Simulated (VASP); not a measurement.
Runs of VASP 6.6.1 on CdPd. The structure is tetragonal, space group P4/mmm (No. 123). The conventional cell has a = 3.028 Å, b = 3.028 Å, c = 3.631 Å, α = 90.00°, β = 90.00°, γ = 90.00°. Cd (site symmetry 4/mmm) has 8 Pd at 2.81 Å and 4 Cd at 3.03 Å as nearest neighbours. Around Pd (site symmetry 4/mmm) lie 8 Cd at 2.81 Å and 4 Pd at 3.03 Å. 

| level | potentials or basis | gap on the mesh (eV) | pressure (GPa) |
| --- | --- | --- | --- |
| PBEsol | VASP PAW PBE potentials, release 64 (Cd, Pd) | none | -0.4 |
| RPBE | VASP PAW PBE potentials, release 64 (Cd, Pd) | none | 11.1 |
| LDA | VASP PAW LDA potentials, release 64 (Cd, Pd) | none | (a) |
| revPBE | VASP PAW PBE potentials, release 64 (Cd, Pd) | none | 10.0 |

Alike in all rows: task single point; no spin polarisation; cell as given; k mesh 7 × 7 × 6; cutoff (eV) 520; smearing fermi-dirac 0.1 eV.

Question: Fill in the values left out.

Answer: (a) -4.9.

Caveats: the PAW data sets were made with another functional, which shifts forces and pressure a little (some runs).

A k mesh can miss the band edges, and the runs leave out spin-orbit coupling on Cd, Pd.

A gap of «none» marks a metal or a gap under the smearing width.

Wall time of the runs with 2 atoms in the input: revPBE single point, 10 s; RPBE single point, 11 s; PBEsol single point, 11 s; LDA single point, 12 s. They ran on one MPI rank of AMD EPYC 9R45 (Zen 5). Launch command: `mpirun -np 1 vasp_std > vasp.out`. The times give a sense of scale, and aren't a controlled comparison. The hosts were shared with other jobs.
